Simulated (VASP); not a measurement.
# NaLa3Ni12Rh8 (a cell with a defect) in VASP: single point with PBEsol

Aim: the single point of NaLa3Ni12Rh8 (a cell with a defect) with PBEsol.

All numbers are computed with VASP 6.6.1; they aren't measurements. Logs are shortened: lines on timing, memory, paths and dates and some standing lists are left out, and cuts for length are marked.

**1. The cell of the first run**

The cell holds a defect, 24 atoms: a = 6.576 Å, b = 6.576 Å, c = 8.621 Å, α = 90.00°, β = 90.00°, γ = 105.79°.

**2. Single point, PBEsol**

Input file INCAR:

```
SYSTEM = NaLa3Ni12Rh8
PREC = Accurate
ENCUT = 520
EDIFF = 1E-6
ISMEAR = 0
SIGMA = 0.05
LREAL = Auto
LASPH = .TRUE.
NELM = 60
ALGO = Normal
ISIF = 2
LWAVE = .FALSE.
LCHARG = .FALSE.
GGA = PS
NBANDS = 158
```

Input file KPOINTS:

```
Automatic mesh
0
Gamma
  4 4 3
  0.5 0.5 0
```

Input file POSCAR:

```
NaLa3Ni12Rh8
1.0
    5.2450463563      0.0000000000     -3.9672281047
   -5.2450463563      0.0000000000     -3.9672281047
    0.0000000000      8.6206292082      0.0000000000
Na La Ni Rh
1 3 12 8
Direct
    0.5000000000      0.5000000000      0.5000000000
    0.7435278205      0.2564721795      0.0000000000
    0.2564721795      0.7435278205      0.0000000000
    0.0000000000      0.0000000000      0.5000000000
    0.5000000000      0.5000000000      0.8235370851
    0.7381551583      0.2618448417      0.3460992493
    0.2618448417      0.7381551583      0.3460992493
    0.0000000000      0.0000000000      0.8541340281
    0.5000000000      0.5000000000      0.1764629149
    0.7381551583      0.2618448417      0.6539007507
    0.2618448417      0.7381551583      0.6539007507
    0.0000000000      0.0000000000      0.1458659719
    0.0000000000      0.5000000000      0.5000000000
    0.2598558947      0.2598558947      0.0000000000
    0.7401441053      0.7401441053      0.0000000000
    0.5000000000      0.0000000000      0.5000000000
    0.1180594794      0.3678784930      0.7491040139
    0.3678784930      0.1180594794      0.2508959861
    0.8819405206      0.6321215070      0.2508959861
    0.6321215070      0.8819405206      0.7491040139
    0.1180594794      0.3678784930      0.2508959861
    0.3678784930      0.1180594794      0.7491040139
    0.8819405206      0.6321215070      0.7491040139
    0.6321215070      0.8819405206      0.2508959861
```

Potentials or basis: VASP PAW PBE potentials, release 64 (Na_pv, La, Ni, Rh_pv).

On the command line:

```sh
cat potpaw_PBE.64/Na_pv/POTCAR potpaw_PBE.64/La/POTCAR potpaw_PBE.64/Ni/POTCAR potpaw_PBE.64/Rh_pv/POTCAR > POTCAR
mpirun -np 1 vasp_std > vasp.out
```

OUTCAR:

```text
SYSTEM = NaLa3Ni12Rh8
   PREC = Accurate
   ENCUT = 520
   EDIFF = 1E-6
   ISMEAR = 0
   LREAL = Auto
   LASPH = .TRUE.
   NELM = 60
   ISIF = 2
   GGA = PS

 ion  position               nearest neighbor table
   1  0.500  0.500  0.500-   5 2.79   9 2.79   7 2.83   6 2.83  10 2.83  11 2.83
   2  0.744  0.256  0.000-   8 2.97  12 2.97   9 2.97   5 2.97  10 2.98   6 2.98  14 3.19  15 3.19
                            17 3.21  20 3.21  21 3.21  24 3.21  19 3.22  22 3.22  23 3.22  18 3.22
   3  0.256  0.744  0.000-   8 2.97  12 2.97   9 2.97   5 2.97  11 2.98   7 2.98  14 3.19  15 3.19
                            18 3.21  19 3.21  22 3.21  23 3.21  21 3.22  17 3.22  20 3.22  24 3.22
   4  0.000  0.000  0.500-   6 3.05   7 3.05  10 3.05  11 3.05   8 3.05  12 3.05  17 3.17  18 3.17
                            19 3.17  20 3.17  21 3.17  22 3.17  23 3.17  24 3.17  13 3.29  16 3.29
   5  0.500  0.500  0.824-  14 2.44  15 2.44  17 2.51  20 2.51  22 2.51  23 2.51   1 2.79  10 2.89
                            11 2.89   2 2.97   3 2.97   9 3.04
   6  0.738  0.262  0.346-  13 2.39  16 2.39  18 2.50  19 2.50  21 2.54  24 2.54  10 2.65   1 2.83
                             9 2.89   2 2.98   4 3.05
   7  0.262  0.738  0.346-  13 2.39  16 2.39  21 2.50  24 2.50  18 2.54  19 2.54  11 2.65   1 2.83
                             9 2.89   3 2.98   4 3.05
   8  0.000  0.000  0.854-  14 2.42  15 2.42  17 2.50  20 2.50  22 2.50  23 2.50  12 2.51   3 2.97
                             2 2.97   4 3.05
   9  0.500  0.500  0.176-  14 2.44  15 2.44  18 2.51  19 2.51  21 2.51  24 2.51   1 2.79   6 2.89
                             7 2.89   2 2.97   3 2.97   5 3.04
  10  0.738  0.262  0.654-  13 2.39  16 2.39  22 2.50  23 2.50  17 2.54  20 2.54   6 2.65   1 2.83
                             5 2.89   2 2.98   4 3.05
  11  0.262  0.738  0.654-  13 2.39  16 2.39  17 2.50  20 2.50  22 2.54  23 2.54   7 2.65   1 2.83
                             5 2.89   3 2.98   4 3.05
  12  0.000  0.000  0.146-  14 2.42  15 2.42  18 2.50  19 2.50  21 2.50  24 2.50   8 2.51   3 2.97
                             2 2.97   4 3.05
  13  0.000  0.500  0.500-   6 2.39   7 2.39  10 2.39  11 2.39  17 2.52  19 2.52  21 2.52  23 2.52
                             4 3.29   4 3.29
  14  0.260  0.260  0.000-   8 2.42  12 2.42   9 2.44   5 2.44  17 2.53  18 2.53  21 2.53  22 2.53
                             2 3.19   3 3.19
  15  0.740  0.740  0.000-   8 2.42  12 2.42   9 2.44   5 2.44  19 2.53  20 2.53  23 2.53  24 2.53
                             2 3.19   3 3.19
  16  0.500  0.000  0.500-   6 2.39   7 2.39  10 2.39  11 2.39  18 2.52  20 2.52  22 2.52  24 2.52
                             4 3.29   4 3.29
  17  0.118  0.368  0.749-  11 2.50   8 2.50   5 2.51  13 2.52  14 2.53  10 2.54  22 2.62  23 2.63
                             4 3.17   2 3.21   3 3.22
  18  0.368  0.118  0.251-   6 2.50  12 2.50   9 2.51  16 2.52  14 2.53   7 2.54  21 2.62  24 2.63
                             4 3.17   3 3.21   2 3.22
  19  0.882  0.632  0.251-   6 2.50  12 2.50   9 2.51  13 2.52  15 2.53   7 2.54  24 2.62  21 2.63
                             4 3.17   3 3.21   2 3.22
  20  0.632  0.882  0.749-  11 2.50   8 2.50   5 2.51  16 2.52  15 2.53  10 2.54  23 2.62  22 2.63
                             4 3.17   2 3.21   3 3.22
  21  0.118  0.368  0.251-   7 2.50  12 2.50   9 2.51  13 2.52  14 2.53   6 2.54  18 2.62  19 2.63
                             4 3.17   2 3.21   3 3.22
  22  0.368  0.118  0.749-  10 2.50   8 2.50   5 2.51  16 2.52  14 2.53  11 2.54  17 2.62  20 2.63
                             4 3.17   3 3.21   2 3.22
  23  0.882  0.632  0.749-  10 2.50   8 2.50   5 2.51  13 2.52  15 2.53  11 2.54  20 2.62  17 2.63
                             4 3.17   3 3.21   2 3.22
  24  0.632  0.882  0.251-   7 2.50  12 2.50   9 2.51  16 2.52  15 2.53   6 2.54  19 2.62  18 2.63
                             4 3.17   2 3.21   3 3.22

  LATTYP: Found a base centered orthorhombic cell.
 ALAT       =     7.9344562094
 B/A-ratio  =     1.3220934662
 C/A-ratio  =     1.0864801545

  Lattice vectors:

 A1 = (   5.2450463563,   0.0000000000,  -3.9672281047)
 A2 = (  -5.2450463563,   0.0000000000,  -3.9672281047)
 A3 = (   0.0000000000,   8.6206292082,   0.0000000000)

Analysis of symmetry for initial positions (statically):
=====================================================================
 Subroutine PRICEL returns:
 Original cell was already a primitive cell.

 Routine SETGRP: Setting up the symmetry group for a
 base centered orthorhombic supercell.

 Subroutine GETGRP returns: Found  8 space group operations
 (whereof  8 operations were pure point group operations)
 out of a pool of  8 trial point group operations.

The static configuration has the point symmetry D_2h.

Analysis of symmetry for dynamics (positions and initial velocities):
=====================================================================
 Subroutine PRICEL returns:
 Original cell was already a primitive cell.

 Routine SETGRP: Setting up the symmetry group for a
 base centered orthorhombic supercell.

 Subroutine GETGRP returns: Found  8 space group operations
[... 99 lines left out ...]

 Found     12 irreducible k-points:

 Following reciprocal coordinates:
            Coordinates               Weight
  0.125000  0.125000  0.000000      2.000000
  0.375000  0.125000  0.000000      4.000000
 -0.375000  0.125000  0.000000      4.000000
 -0.125000  0.125000  0.000000      2.000000
  0.375000  0.375000  0.000000      2.000000
 -0.375000  0.375000  0.000000      2.000000
  0.125000  0.125000  0.333333      4.000000
  0.375000  0.125000  0.333333      8.000000
 -0.375000  0.125000  0.333333      8.000000
 -0.125000  0.125000  0.333333      4.000000
  0.375000  0.375000  0.333333      4.000000
 -0.375000  0.375000  0.333333      4.000000
   k-points           NKPTS =     12   k-points in BZ     NKDIM =     12   number of bands    NBANDS=    158
   number of dos      NEDOS =    301   number of ions     NIONS =     24
   total plane-waves  NPLWV = 160000
   dimension x,y,z NGX =    50 NGY =   50 NGZ =   64
   dimension x,y,z NGXF=   100 NGYF=  100 NGZF=  128
   ions per type =               1   3  12   8
   NGX,Y,Z   is equivalent  to a cutoff of  12.64, 12.64, 12.34 a.u.
   NGXF,Y,Z  is equivalent  to a cutoff of  25.28, 25.28, 24.68 a.u.
 SYSTEM =  NaLa3Ni12Rh8
   PREC   = accura    normal or accurate (medium, high low for compatibility)
   ISTART =      0    job   : 0-new  1-cont  2-samecut
   ICHARG =      2    charge: 1-file 2-atom 10-const
   ISPIN  =      1    spin polarized calculation?
   LNONCOLLINEAR =      F non collinear calculations
   LSORBIT =      F    spin-orbit coupling
   LASPH  =      T    aspherical Exc in radial PAW
   ENCUT  =  520.0 eV  38.22 Ry    6.18 a.u.  12.23 12.23 16.03*2*pi/ulx,y,z
   NELM   =     60;   NELMIN=  2; NELMDL= -5     # of ELM steps
   EDIFF  = 0.1E-05   stopping-criterion for ELM
   LREAL  =      T    real-space projection
   EDIFFG = 0.1E-04   stopping-criterion for IOM
   NSW    =      0    number of steps for IOM
   IBRION =     -1    ionic relax: 0-MD 1-quasi-New 2-CG
   NFREE  =      0    steps in history (QN), initial steepest desc. (CG)
   ISIF   =      2    stress and relaxation
   ISYM   =      2    0-nonsym 1-usesym 2-fastsym
   POTIM  = 0.5000    time-step for ionic-motion
   TEBEG  =    0.0;   TEEND  =   0.0 temperature during run
   PSTRESS=    0.0 pullay stress
   NELECT =     280.0000    total number of electrons
   NUPDOWN=      -1.0000    fix difference up-down
   EMIN   =  10.00;   EMAX   =-10.00  energy-range for DOS
   EFERMI =   0.00;   METHOD = LEGACY
   ISMEAR =     0;   SIGMA  =   0.05  broadening in eV -4-tet -1-fermi 0-gaus
   EFERMI_NEDOS =   21; number of points for ismear=-14 and -15
   IALGO  =     38    algorithm
   IMIX   =      4    mixing-type and parameters
     AMIX     =   0.40;   BMIX     =  1.00
     AMIX_MAG =   1.60;   BMIX_MAG =  1.00
  volume/ion in A,a.u.               =      14.95       100.88
  Fermi-wavevector in a.u.,A,eV,Ry     =   1.507275  2.848336 30.910755  2.271876
  Thomas-Fermi vector in A             =   2.617882
   LORBIT       =      0    0 simple, 1 ext, 2 COOP (PROOUT), +10 PAW based schemes
   GGA     = PS    functional components
   LHFCALC =     F    Hartree Fock is set to
   AEXX    =    0.0000 exact exchange contribution
   IVDW    =     0    specifies the selected vdW correction
   LEPSILON=     F    determine dielectric tensor
   LRPA    =     F    only Hartree local field effects (RPA)
 non-spin polarized calculation
 Gauss-broadening in eV      SIGMA  =   0.05
  energy-cutoff  :      520.00
  volume of cell :      358.76
 maximum number of plane-waves:      9671
 NGX is ok and might be reduce to    50
   NGX = 25   NGY = 25   NGZ = 33

 number of electron     280.0000010 magnetization

 Free energy of the ion-electron system (eV)
  ---------------------------------------------------
  ext. energy  EPLUGINS =         0.00000000
  ---------------------------------------------------
  free energy    TOTEN  =      -160.27870046 eV

  energy without entropy =     -160.24379208  energy(sigma->0) =     -160.26124627

 E-fermi :   9.0160     XC(G=0): -12.5072

 val. band max:        9.0036231842   @ k =   0.3750   0.1250   0.0000
 cond. band min:       9.0244321085   @ k =   0.3750   0.1250   0.3333
 fundamental gap:      0.0208089243
 Fermi energy:         9.0159947088

 k-point     1 :       0.1250    0.1250    0.0000
  band No.  band energies     occupation
      1     -37.4068      2.00000
      2     -37.4052      2.00000
      3     -37.1889      2.00000
      4     -37.1881      2.00000
      5     -37.1847      2.00000
      6     -37.1838      2.00000
[... 1849 lines left out ...]
    151      10.1619      0.00000
    152      10.1661      0.00000
 [bands above 152 left out]

------------------------ aborting loop because EDIFF is reached ----------------------------------------

  FORCE on cell =-STRESS in cart. coord.  units (eV):
  Direction    XX          YY          ZZ          XY          YZ          ZX
  --------------------------------------------------------------------------------------
  -------------------------------------------------------------------------------------
  Total       -5.6462777     -4.2131505     -5.5642956      0.0000000      0.0000000      0.0000000
  in kB      -25.2154866    -18.8153409    -24.8493662      0.0000000      0.0000000      0.0000000
  external PRESSURE =     -22.9600646 kB  Pullay stress =       0.0000000 kB

 VOLUME and BASIS-vectors are now :
 -----------------------------------------------------------------------------
  energy-cutoff  :      520.00
  volume of cell :      358.76
      direct lattice vectors                 reciprocal lattice vectors
     5.245046356  0.000000000 -3.967228105     0.095328042  0.000000000 -0.126032582
    -5.245046356  0.000000000 -3.967228105    -0.095328042  0.000000000 -0.126032582
     0.000000000  8.620629208  0.000000000     0.000000000  0.116000813  0.000000000

 POSITION                                       TOTAL-FORCE (eV/Angst)
 -----------------------------------------------------------------------------------
      0.00000      4.31031     -3.96723         0.000000     -0.000000     -0.000000
      2.55463      0.00000     -3.96723         0.004263     -0.000000      0.000000
     -2.55463      0.00000     -3.96723        -0.004263     -0.000000      0.000000
      0.00000      4.31031      0.00000         0.000000     -0.000000     -0.000000
      0.00000      7.09941     -3.96723         0.000000     -0.009384      0.000000
      2.49827      2.98359     -3.96723         0.003089     -0.014991      0.000000
[... 16 lines left out ...]
      1.31031      6.45775     -6.00663        -0.003554      0.005864     -0.000695
     -1.31031      2.16288     -6.00663         0.003554     -0.005864     -0.000695
 -----------------------------------------------------------------------------------
    total drift:                               -0.000000      0.000000     -0.000000

  FREE ENERGIE OF THE ION-ELECTRON SYSTEM (eV)
  ---------------------------------------------------
  free  energy   TOTEN  =      -160.2787004597 eV

  energy  without entropy=     -160.2437920785  energy(sigma->0) =     -160.26124627
```

Wall time 30 min (1 thread of Intel Xeon 6975P-C (Granite Rapids), shared host); peak memory 0.7 GiB.

What came out:

| Quantity | Value |
| --- | --- |
| Free energy | -160.2787 eV |
| Pressure | -2.3 GPa |
| Largest force | 0.015 eV/Å |
| Band gap on the k mesh | zero (bands 140 and 141 overlap by 0.21 eV) |

Forces in eV/Å, atoms in the order of the input:
```
Na   0.000  0.000  0.000
La   0.004  0.000  0.000
La  -0.004  0.000  0.000
La   0.000  0.000  0.000
Ni   0.000 -0.009  0.000
Ni   0.003 -0.015  0.000
Ni  -0.003 -0.015  0.000
Ni   0.000 -0.009  0.000
Ni   0.000  0.009  0.000
Ni   0.003  0.015  0.000
Ni  -0.003  0.015  0.000
Ni   0.000  0.009  0.000
Ni   0.000  0.000  0.000
Ni   0.000  0.000  0.014
Ni   0.000  0.000 -0.014
Ni   0.000  0.000  0.000
Rh   0.004  0.006  0.001
Rh  -0.004 -0.006  0.001
Rh  -0.004 -0.006 -0.001
Rh   0.004  0.006 -0.001
Rh   0.004 -0.006  0.001
Rh  -0.004  0.006  0.001
Rh  -0.004  0.006 -0.001
Rh   0.004 -0.006 -0.001
```

Caveat: the PAW data sets were made with another functional, which shifts forces and pressure a little; spin-orbit coupling is left out, which moves the levels of the heavy elements. Spin polarisation is off, so any magnetic state and its effect on volume and gap are missing.

The gap in the log of VASP goes by the Fermi energy; the results here count the filled bands.